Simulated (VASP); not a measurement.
KCl (rock salt): the cohesive energy from VASP (plane waves, PAW) at several levels of theory. Atoms are spin-polarised in a large box without symmetry, with the spin fixed by Hund's rule, and may not be in the lowest state of each functional; no zero-point energy is added.

```tsv
level	cohesive energy (eV/atom)	error against measurement
LDA	3.53	+4.8 %
PBE	3.13	-7.3 %
PBEsol	3.29	-2.5 %
```

Measured: 3.37 eV/atom at 0 K (as given by Klaus Doll et al., Physical review. B, Condensed matter (1997), arXiv:cond-mat/9707218; zero-point energy (Debye estimate) added; relative to neutral atoms).

The cell of the LDA run:

```xyz
2
Lattice="0.0000 3.0439 3.0439 3.0439 0.0000 3.0439 3.0439 3.0439 0.0000" Properties=species:S:1:pos:R:3 pbc="T T T"
K      0.0000     0.0000     0.0000
Cl     3.0439     3.0439     3.0439
```

Only levels that ran to the end are used. Left out are those held back, those with too coarse a band path, GW runs whose mesh misses a band edge, hybrids' fits of cells that aren't cubic and levels without matching references; a question may draw on a part of the rest.
